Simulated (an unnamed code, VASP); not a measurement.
# Cross-check of VSi2 between VASP and the unnamed code, part 2 of 2

One calculation is typed for both programs; each brings its own data sets and cutoff. How far apart do they land?

VASP 6.6.1 and the unnamed code.

So far. Step 2 (unnamed code: single point, PBEsol, DFT+U): The run ends at a pressure of -1.46 GPa, with forces up to 0.14 eV/Å.

**3. VASP: single point, PBEsol, DFT+U**

Level of this step: PBEsol, DFT+U (V d 3 eV), spin-polarised from a ferromagnetic start; plane waves and PAW (V, Si) (VASP).

The same cell, functional, mesh and smearing now go to VASP, with its own data sets and cutoff.

Lines of VASP's logs that name or quote its potential files are left out.

The input, INCAR:

```
SYSTEM = VSi2
PREC = Normal
ENCUT = 350
EDIFF = 1E-06
NELM = 150
ISMEAR = 0
SIGMA = 0.05
LREAL = Auto
ALGO = Normal
GGA = PS
NBANDS = 63
ISPIN = 2
MAGMOM = 2 2 2 2 2 2 0 0 0 0 0 0 0 0 0 0 0 0
LDAU = .TRUE.
LDAUTYPE = 2
LDAUL = 2 -1
LDAUU = 3 0
LDAUJ = 0 0
LDAUPRINT = 1
LASPH = .TRUE.
LMAXMIX = 4
LORBIT = 11
LWAVE = .FALSE.
LCHARG = .TRUE.
KPAR = 2
AMIX = 0.2
BMIX = 1E-04
AMIX_MAG = 0.8
BMIX_MAG = 1E-04
```

The input, POSCAR:

```
VSi2
1.0
    9.1452000000      0.0000000000      0.0000000000
   -2.2863000000      3.9599877613      0.0000000000
    0.0000000000      0.0000000000      6.3744000000
V Si
6 12
Direct
    0.0000000000      0.5000000000      0.3333333333
    0.5000000000      0.5000000000      0.3333333333
    0.2500000000      0.5000000000      0.6666666667
    0.7500000000      0.5000000000      0.6666666667
    0.2500000000      0.0000000000      0.0000000000
    0.7500000000      0.0000000000      0.0000000000
    0.1626000000      0.1626000000      0.3333333333
    0.6626000000      0.1626000000      0.3333333333
    0.0813000000      0.8374000000      0.6666666667
    0.5813000000      0.8374000000      0.6666666667
    0.4187000000      0.6748000000      0.0000000000
    0.9187000000      0.6748000000      0.0000000000
    0.3374000000      0.8374000000      0.3333333333
    0.8374000000      0.8374000000      0.3333333333
    0.4187000000      0.1626000000      0.6666666667
    0.9187000000      0.1626000000      0.6666666667
    0.0813000000      0.3252000000      0.0000000000
    0.5813000000      0.3252000000      0.0000000000
```

The input, KPOINTS:

```
Automatic mesh
0
Gamma
4 4 3
0 0 0
```

PAW data sets: V and Si (PBE family, release 64).

Launch:

```bash
> mpirun -np 2 vasp_std
```

Numbers of over 12 decimals in the logs are rounded to 6 here.

The program printed:

```text
[banner, memory and clock lines left out]
running    2 mpi-ranks, on    1 nodes
 distrk:  each k-point on    1 cores,    2 groups
 distr:  one band on    1 cores,    1 groups

 POSCAR found type information on POSCAR V Si
 POSCAR found :  2 types and      18 ions
|                                                                             |
|               ----> ADVICE to this user running VASP <----                  |
|                                                                             |
|     You enforced a specific xc type in the INCAR file but a different       |
|     [... a line on the potential file left out ...]
|     I HOPE YOU KNOW WHAT YOU ARE DOING!                                     |
|                                                                             |

 LDA part: xc-table for (Slater+PW92), standard interpolation
 POSCAR, INCAR and KPOINTS ok, starting setup
 FFT: planning ... GRIDC
 FFT: planning ... GRID_SOFT
 FFT: planning ... GRID
 WAVECAR not read
 entering main loop
       N       E                     dE             d eps       ncg     rms          rms(c)
DAV:   1     0.456566530906E+03    0.45657E+03   -0.19818E+04  4536   0.885E+02
DAV:   2    -0.542330814256E+02   -0.51080E+03   -0.48120E+03  4536   0.271E+02
DAV:   3    -0.126711234901E+03   -0.72478E+02   -0.66586E+02  6542   0.950E+01
DAV:   4    -0.131114352190E+03   -0.44031E+01   -0.43003E+01  7600   0.306E+01
DAV:   5    -0.131223709899E+03   -0.10936E+00   -0.10872E+00  7496   0.504E+00    0.454E+01
DAV:   6    -0.116888180851E+03    0.14336E+02   -0.66968E+01  7274   0.512E+01    0.137E+01
DAV:   7    -0.116732573814E+03    0.15561E+00   -0.41066E+00  7328   0.104E+01    0.122E+01
DAV:   8    -0.116126723223E+03    0.60585E+00   -0.30122E+00  6936   0.107E+01    0.398E+00
DAV:   9    -0.116083770979E+03    0.42952E-01   -0.58862E-01  7201   0.801E+00    0.232E+00
DAV:  10    -0.116063063326E+03    0.20708E-01   -0.29296E-01  6921   0.463E+00    0.126E+00
DAV:  11    -0.116058314663E+03    0.47487E-02   -0.24008E-02  6800   0.112E+00    0.775E-01
DAV:  12    -0.116058580281E+03   -0.26562E-03   -0.85677E-03  6488   0.353E-01    0.462E-01
DAV:  13    -0.116060176690E+03   -0.15964E-02   -0.50943E-03  6120   0.490E-01    0.319E-01
DAV:  14    -0.116061017985E+03   -0.84130E-03   -0.13726E-03  6664   0.197E-01    0.122E-01
DAV:  15    -0.116061106414E+03   -0.88429E-04   -0.42341E-04  6360   0.128E-01    0.800E-02
DAV:  16    -0.116061131525E+03   -0.25111E-04   -0.24614E-04  7048   0.105E-01    0.339E-02
DAV:  17    -0.116061122950E+03    0.85747E-05   -0.40700E-05  6792   0.438E-02    0.165E-02
DAV:  18    -0.116061132236E+03   -0.92854E-05   -0.10686E-05  6864   0.171E-02    0.115E-02
DAV:  19    -0.116061134376E+03   -0.21407E-05   -0.38910E-06  5200   0.107E-02    0.762E-03
DAV:  20    -0.116061138269E+03   -0.38933E-05   -0.55171E-06  5816   0.126E-02    0.466E-03
DAV:  21    -0.116061139598E+03   -0.13285E-05   -0.31194E-06  4163   0.948E-03    0.407E-03
DAV:  22    -0.116061140568E+03   -0.97014E-06   -0.66431E-07  3302   0.584E-03
   1 F= -.11606114E+03 E0= -.11605862E+03  d E =-.503189E-02  mag=     3.3629
```

From OUTCAR (step 3):

```text
ion  position               nearest neighbor table
   1  0.000  0.500  0.333-  12 2.51  17 2.51  16 2.51   9 2.51   7 2.62  14 2.62  14 2.62   7 2.62
                             8 2.67  13 2.67   6 3.12   5 3.12   4 3.12   3 3.12
   2  0.500  0.500  0.333-  11 2.51  18 2.51  15 2.51  10 2.51   8 2.62  13 2.62  13 2.62   8 2.62
                            14 2.67   7 2.67   5 3.12   6 3.12   4 3.12   3 3.12
   3  0.250  0.500  0.667-  11 2.51  17 2.51  13 2.51   7 2.51  15 2.62   9 2.62  10 2.62  16 2.62
                            15 2.67   9 2.67   5 3.12   5 3.12   2 3.12   1 3.12
   4  0.750  0.500  0.667-  12 2.51  18 2.51  14 2.51   8 2.51  16 2.62  10 2.62   9 2.62  15 2.62
                            10 2.67  16 2.67   6 3.12   6 3.12   2 3.12   1 3.12
   5  0.250  0.000  0.000-   7 2.51   9 2.51  13 2.51  15 2.51  12 2.62  18 2.62  17 2.62  11 2.62
                            11 2.67  17 2.67   3 3.12   1 3.12   3 3.12   2 3.12
   6  0.750  0.000  0.000-   8 2.51  10 2.51  14 2.51  16 2.51  11 2.62  17 2.62  12 2.62  18 2.62
                            12 2.67  18 2.67   4 3.12   2 3.12   4 3.12   1 3.12
   7  0.163  0.163  0.333-  17 2.48   9 2.48   5 2.51   3 2.51  14 2.58   1 2.62   1 2.62   2 2.67
                            13 2.67  13 2.67  12 3.08  16 3.08
   8  0.663  0.163  0.333-  18 2.48  10 2.48   6 2.51   4 2.51  13 2.58   2 2.62   2 2.62   1 2.67
                            14 2.67  14 2.67  11 3.08  15 3.08
   9  0.081  0.837  0.667-  12 2.48   7 2.48   5 2.51   1 2.51  16 2.58   3 2.62   4 2.62   3 2.67
                            16 2.67  15 2.67  17 3.08  14 3.08
  10  0.581  0.837  0.667-  11 2.48   8 2.48   6 2.51   2 2.51  15 2.58   4 2.62   3 2.62   4 2.67
                            15 2.67  16 2.67  18 3.08  13 3.08
  11  0.419  0.675  0.000-  10 2.48  13 2.48   2 2.51   3 2.51  18 2.58   6 2.62   5 2.62   5 2.67
                            18 2.67  17 2.67   8 3.08  15 3.08
  12  0.919  0.675  0.000-   9 2.48  14 2.48   1 2.51   4 2.51  17 2.58   5 2.62   6 2.62   6 2.67
                            17 2.67  18 2.67   7 3.08  16 3.08
  13  0.337  0.837  0.333-  11 2.48  15 2.48   5 2.51   3 2.51   8 2.58   2 2.62   2 2.62   1 2.67
                             7 2.67   7 2.67  18 3.08  10 3.08
  14  0.837  0.837  0.333-  12 2.48  16 2.48   6 2.51   4 2.51   7 2.58   1 2.62   1 2.62   2 2.67
                             8 2.67   8 2.67  17 3.08   9 3.08
  15  0.419  0.163  0.667-  18 2.48  13 2.48   5 2.51   2 2.51  10 2.58   3 2.62   4 2.62   3 2.67
                            10 2.67   9 2.67  11 3.08   8 3.08
  16  0.919  0.163  0.667-  17 2.48  14 2.48   6 2.51   1 2.51   9 2.58   4 2.62   3 2.62   4 2.67
                             9 2.67  10 2.67  12 3.08   7 3.08
  17  0.081  0.325  0.000-  16 2.48   7 2.48   1 2.51   3 2.51  12 2.58   6 2.62   5 2.62   5 2.67
                            12 2.67  11 2.67  14 3.08   9 3.08
  18  0.581  0.325  0.000-  15 2.48   8 2.48   2 2.51   4 2.51  11 2.58   5 2.62   6 2.62   6 2.67
                            11 2.67  12 2.67  13 3.08  10 3.08

  LATTYP: Found a simple orthorhombic cell.
 ALAT       =     4.5726000000
 B/A-ratio  =     1.3940427766
 C/A-ratio  =     1.7320508076

 Subroutine GETGRP returns: Found  4 space group operations
 (whereof  2 operations were pure point group operations)

The static configuration has the point symmetry C_2 .
 The point group associated with its full space group is D_2 .

 Found     18 irreducible k-points:

   k-points           NKPTS =     18   k-points in BZ     NKDIM =     18   number of bands    NBANDS=     63

   dimension x,y,z NGX =    42 NGY =   24 NGZ =   30
   dimension x,y,z NGXF=    84 NGYF=   48 NGZF=   60

   ENCUT  =  350.0 eV  25.72 Ry    5.07 a.u.  13.95  6.98  9.72*2*pi/ulx,y,z

   NELECT =      78.0000    total number of electrons

 k-points in reciprocal lattice and weights: Automatic mesh
   0.00000000  0.00000000  0.00000000       0.021
   0.25000000  0.00000000  0.00000000       0.042
   0.50000000  0.00000000  0.00000000       0.021
   0.00000000  0.25000000  0.00000000       0.083
   0.25000000  0.25000000  0.00000000       0.042
  -0.25000000  0.25000000  0.00000000       0.042
   0.00000000  0.50000000  0.00000000       0.021
   0.25000000  0.50000000  0.00000000       0.042
   0.50000000  0.50000000  0.00000000       0.021
[...]
0.25000000  0.50000000  0.33333333       0.083
   0.50000000  0.50000000  0.33333333       0.042

atom =   1  type =  1  l = 2

 onsite density matrix

spin component  1

  0.4453 -0.0000 -0.0570 -0.0000  0.0027
 -0.0000  0.4873  0.0000 -0.0914 -0.0000
 -0.0570  0.0000  0.4538 -0.0000 -0.0329
[...]
39       9.3330      1.00000
     40       9.5590      1.00000
     41       9.8375      0.94648
     42       9.8901      0.54986
     43      10.9440      0.00000
     44      11.1764      0.00000
     45      11.1846      0.00000
     46      11.8959      0.00000
     47      12.0095      0.00000
    ...

 k-point     2 :       0.2500    0.0000    0.0000
  band No.  band energies     occupation
    ...
     38       8.9955      1.00000
     39       9.2386      1.00000
     40       9.3138      1.00000
     41       9.5855      1.00000
     42       9.7967      0.99718
     43      11.0338      0.00000
     44      11.2070      0.00000
     45      11.3125      0.00000
     46      11.6421      0.00000
     47      11.6921      0.00000
    ...

 k-point     3 :       0.5000    0.0000    0.0000
  band No.  band energies     occupation
    ...
     38       8.5349      1.00000
     39       8.7462      1.00000
     40       8.7462      1.00000
     41       9.6208      1.00000
     42       9.6208      1.00000
     43      11.3072      0.00000
     44      11.3072      0.00000
     45      11.3407      0.00000
     46      11.3407      0.00000
     47      11.4752      0.00000
    ...

 k-point     4 :       0.0000    0.2500    0.0000
  band No.  band energies     occupation
    ...
     38       8.9164      1.00000
     39       9.3362      1.00000
     40       9.6318      1.00000
     41       9.6479      1.00000
     42       9.6858      1.00000
     43      11.0983      0.00000
     44      11.2936      0.00000
     45      11.3059      0.00000
     46      11.3064      0.00000
     47      11.3307      0.00000
    ...

 k-point     5 :       0.2500    0.2500    0.0000
  band No.  band energies     occupation
    ...
     38       8.9791      1.00000
     39       9.2416      1.00000
     40       9.2416      1.00000
     41       9.5567      1.00000
     42       9.5567      1.00000
     43      11.1272      0.00000
     44      11.1272      0.00000
     45      11.2303      0.00000
     46      11.2303      0.00000
     47      11.3540      0.00000
    ...

 k-point     6 :      -0.2500    0.2500    0.0000
  band No.  band energies     occupation
    ...
     38       8.7359      1.00000
     39       9.5394      1.00000
     40       9.6766      1.00000
     41       9.6973      1.00000
     42       9.7870      0.99882
     43      11.1504      0.00000
     44      11.2222      0.00000
     45      11.3919      0.00000
     46      11.3978      0.00000
     47      11.4254      0.00000
    ...

 spin component 2
 k-point     1 :       0.0000    0.0000    0.0000
  band No.  band energies     occupation
    ...
     34       8.6199      1.00000
     35       8.7375      1.00000
     36       8.9315      1.00000
     37       9.7086      1.00000
     38       9.8286      0.96888
     39      10.3295      0.00000
     40      10.3401      0.00000
     41      10.8661      0.00000
     42      10.8755      0.00000
     43      11.2823      0.00000
    ...

  Total       -2.7486698     -2.6868743     -0.4216668     -0.0535165      0.0000000      0.0000000
  in kB      -19.0768555    -18.6479702     -2.9265342     -0.3714256      0.0000000      0.0000000
  external PRESSURE =     -13.5504533 kB  Pullay stress =       0.0000000 kB

  energy-cutoff  :      350.00
  volume of cell :      230.85
      direct lattice vectors                 reciprocal lattice vectors
     9.145200000  0.000000000  0.000000000     0.109346980  0.063131508  0.000000000
    -2.286300000  3.959987761  0.000000000     0.000000000  0.252526033  0.000000000
     0.000000000  0.000000000  6.374400000     0.000000000  0.000000000  0.156877510

 POSITION                                       TOTAL-FORCE (eV/Angst)
 -----------------------------------------------------------------------------------
     -1.14315      1.97999      2.12480        -0.000000     -0.000000     -0.000000
      3.42945      1.97999      2.12480        -0.000000     -0.000000     -0.000000
      1.14315      1.97999      4.24960        -0.000000     -0.000000      0.046466
      5.71575      1.97999      4.24960        -0.000000     -0.000000      0.046466
      2.28630      0.00000      0.00000        -0.000000     -0.000000     -0.046466
      6.85890      0.00000      0.00000        -0.000000     -0.000000     -0.046466
      1.11526      0.64389      2.12480         0.076779      0.044328     -0.000000
      5.68786      0.64389      2.12480         0.076779      0.044328     -0.000000
     -1.17104      3.31609      4.24960         0.085348     -0.049984      0.000690
      3.40156      3.31609      4.24960         0.085348     -0.049984      0.000690
      2.28630      2.67220      0.00000         0.000614     -0.098905     -0.000690
      6.85890      2.67220      0.00000         0.000614     -0.098905     -0.000690
      1.17104      3.31609      2.12480        -0.076779     -0.044328     -0.000000
      5.74364      3.31609      2.12480        -0.076779     -0.044328     -0.000000
      3.45734      0.64389      4.24960        -0.085348      0.049984      0.000690
      8.02994      0.64389      4.24960        -0.085348      0.049984      0.000690
     -0.00000      1.28779      0.00000        -0.000614      0.098905     -0.000690
      4.57260      1.28779      0.00000        -0.000614      0.098905     -0.000690
 -----------------------------------------------------------------------------------
    total drift:                                0.000000      0.000000      0.000003

  FREE ENERGIE OF THE ION-ELECTRON SYSTEM (eV)
  ---------------------------------------------------
  free  energy   TOTEN  =      -116.0611405681 eV

  energy  without entropy=     -116.0561086758  energy(sigma->0) =     -116.05862462

 total charge
# of ion       s       p       d       tot
------------------------------------------
    1        0.442   0.732   3.705   4.879
    2        0.442   0.732   3.705   4.879
    3        0.442   0.732   3.704   4.879
    4        0.442   0.732   3.704   4.879
    5        0.442   0.732   3.704   4.879
    6        0.442   0.732   3.704   4.879
    7        0.755   0.886   0.000   1.642
    8        0.755   0.886   0.000   1.642
    9        0.756   0.886   0.000   1.642
   10        0.756   0.886   0.000   1.642
   11        0.756   0.886   0.000   1.642
   12        0.756   0.886   0.000   1.642
   13        0.755   0.886   0.000   1.642
   14        0.755   0.886   0.000   1.642
   15        0.756   0.886   0.000   1.642
   16        0.756   0.886   0.000   1.642
   17        0.756   0.886   0.000   1.642
   18        0.756   0.886   0.000   1.642
--------------------------------------------------
tot         11.719  15.029  22.226  48.975

 magnetization (x)
# of ion       s       p       d       tot
------------------------------------------
    1        0.002   0.002   0.668   0.672
    2        0.002   0.002   0.668   0.672
    3        0.002   0.003   0.669   0.674
    4        0.002   0.003   0.669   0.674
    5        0.002   0.003   0.669   0.674
    6        0.002   0.003   0.669   0.674
    7       -0.013  -0.025   0.000  -0.038
    8       -0.013  -0.025   0.000  -0.038
    9       -0.013  -0.024   0.000  -0.037
   10       -0.013  -0.024   0.000  -0.037
   11       -0.013  -0.024   0.000  -0.037
   12       -0.013  -0.024   0.000  -0.037
   13       -0.013  -0.025   0.000  -0.038
   14       -0.013  -0.025   0.000  -0.038
   15       -0.013  -0.024   0.000  -0.037
   16       -0.013  -0.024   0.000  -0.037
   17       -0.013  -0.024   0.000  -0.037
   18       -0.013  -0.024   0.000  -0.037
--------------------------------------------------
tot         -0.148  -0.275   4.011   3.588

[... 5 further parts left out ...]
```

The k-mesh is coarse for a metal. A U on the itinerant d states of such a compound is hard to justify; it moves the bands at the Fermi level and favours large moments. The data set V keeps the semicore shell frozen, which is cheaper and a little less accurate.

**4. Side by side**

Known differences besides the PAW data sets themselves: U acts on the PAW sphere in VASP and on atomic orbitals in the unnamed code, so only states and trends compare; the data sets hold 126 valence electrons in the unnamed code (default PAW (the set named soft_2) files) and 78 in VASP; the cutoff is 420 eV in the unnamed code and 350 eV in VASP (PREC = Normal, projectors in real space); the unnamed code makes its cores anew for this functional, VASP keeps those of its PBE data sets; site moments are counted in spheres of each program's own size. Total energies have different zeros and are not compared.

Both answers:

```tsv
quantity	unnamed code	VASP	difference
pressure (GPa)	-1.46	-1.36	-0.10
total moment (μB)	5.45	3.36	+2.09
moment on V4 (μB)	0.99	0.67	+0.32
moment on V3 (μB)	0.99	0.67	+0.32
moment on V6 (μB)	0.99	0.67	+0.32
moment on V5 (μB)	0.99	0.67	+0.32
moment on V1 (μB)	0.91	0.67	+0.24
moment on V2 (μB)	0.91	0.67	+0.24
moment on Si7 (μB)	-0.06	-0.04	-0.03
moment on Si8 (μB)	-0.06	-0.04	-0.03
```

Forces on 10 of the 18 atoms, picked by the larger force of the two programs (eV/Å; atoms numbered as in POSCAR):

```tsv
atom	unnamed code x, y, z	VASP x, y, z
Si7	0.118, 0.068, 0.000	0.077, 0.044, 0.000
Si8	0.118, 0.068, 0.000	0.077, 0.044, 0.000
Si9	0.082, -0.066, -0.051	0.085, -0.050, 0.001
Si10	0.082, -0.066, -0.051	0.085, -0.050, 0.001
Si11	0.016, -0.104, 0.051	0.001, -0.099, -0.001
Si13	-0.118, -0.068, 0.000	-0.077, -0.044, 0.000
Si14	-0.118, -0.068, 0.000	-0.077, -0.044, 0.000
Si15	-0.082, 0.066, -0.051	-0.085, 0.050, 0.001
Si16	-0.082, 0.066, -0.051	-0.085, 0.050, 0.001
Si17	-0.016, 0.104, 0.051	-0.001, 0.099, -0.001
```

The forces differ by 35 meV/Å r.m.s., which is 75.8 % of the r.m.s. force of 0.05 eV/Å (both taken over all components). By their total or site moments the two runs ended in different magnetic states; the other differences may follow from that, so they don't measure the programs' precision. The unnamed code's pressure holds a Pulay correction of 0.05 GPa; VASP's holds none.

**5. What moves the difference**

The difference is large enough to ask for its cause, so further runs change the set-up of one program at a time, as the table lists.

```tsv
run	difference in total moment (μB)
as above	2.1
a start from the moments at which VASP ended, with the unnamed code's search for lower states switched off	0.43
cores kept as stored, as VASP does, whose cores stay as stored	2.1
```

Wall times of the further runs, in the table's order: the unnamed code 59 s and the unnamed code 44 s, on 8 threads of Arm Neoverse N1, shared host.

**6. Results**

- difference in total moment (single point, PBEsol, DFT+U): 2.1 μB

**Reading.** The difference in total moment is 2.1 μB (single point, PBEsol, DFT+U). The runs ended with unlike moments, so this pair says little about numerical agreement. For single point, PBEsol, DFT+U: with a start from the moments at which VASP ended, with the unnamed code's search for lower states switched off the difference in total moment shrinks in size, from 2.1 to 0.43 μB. How closely two codes agree says nothing of how well the functional describes the real material.

[Lines on the potential files, build, host, timing and source positions are cut from VASP's logs without a mark.]

[Logs are printed without paths, hosts, clocks, repeated set-up lines and the standing remarks that a program may print on its own settings, such as how far it seeks lower states.]

[Hosts, paths, dates, database ids (printed as entryN), source tags and the programs' standing remarks are cut or masked in the printed files.]
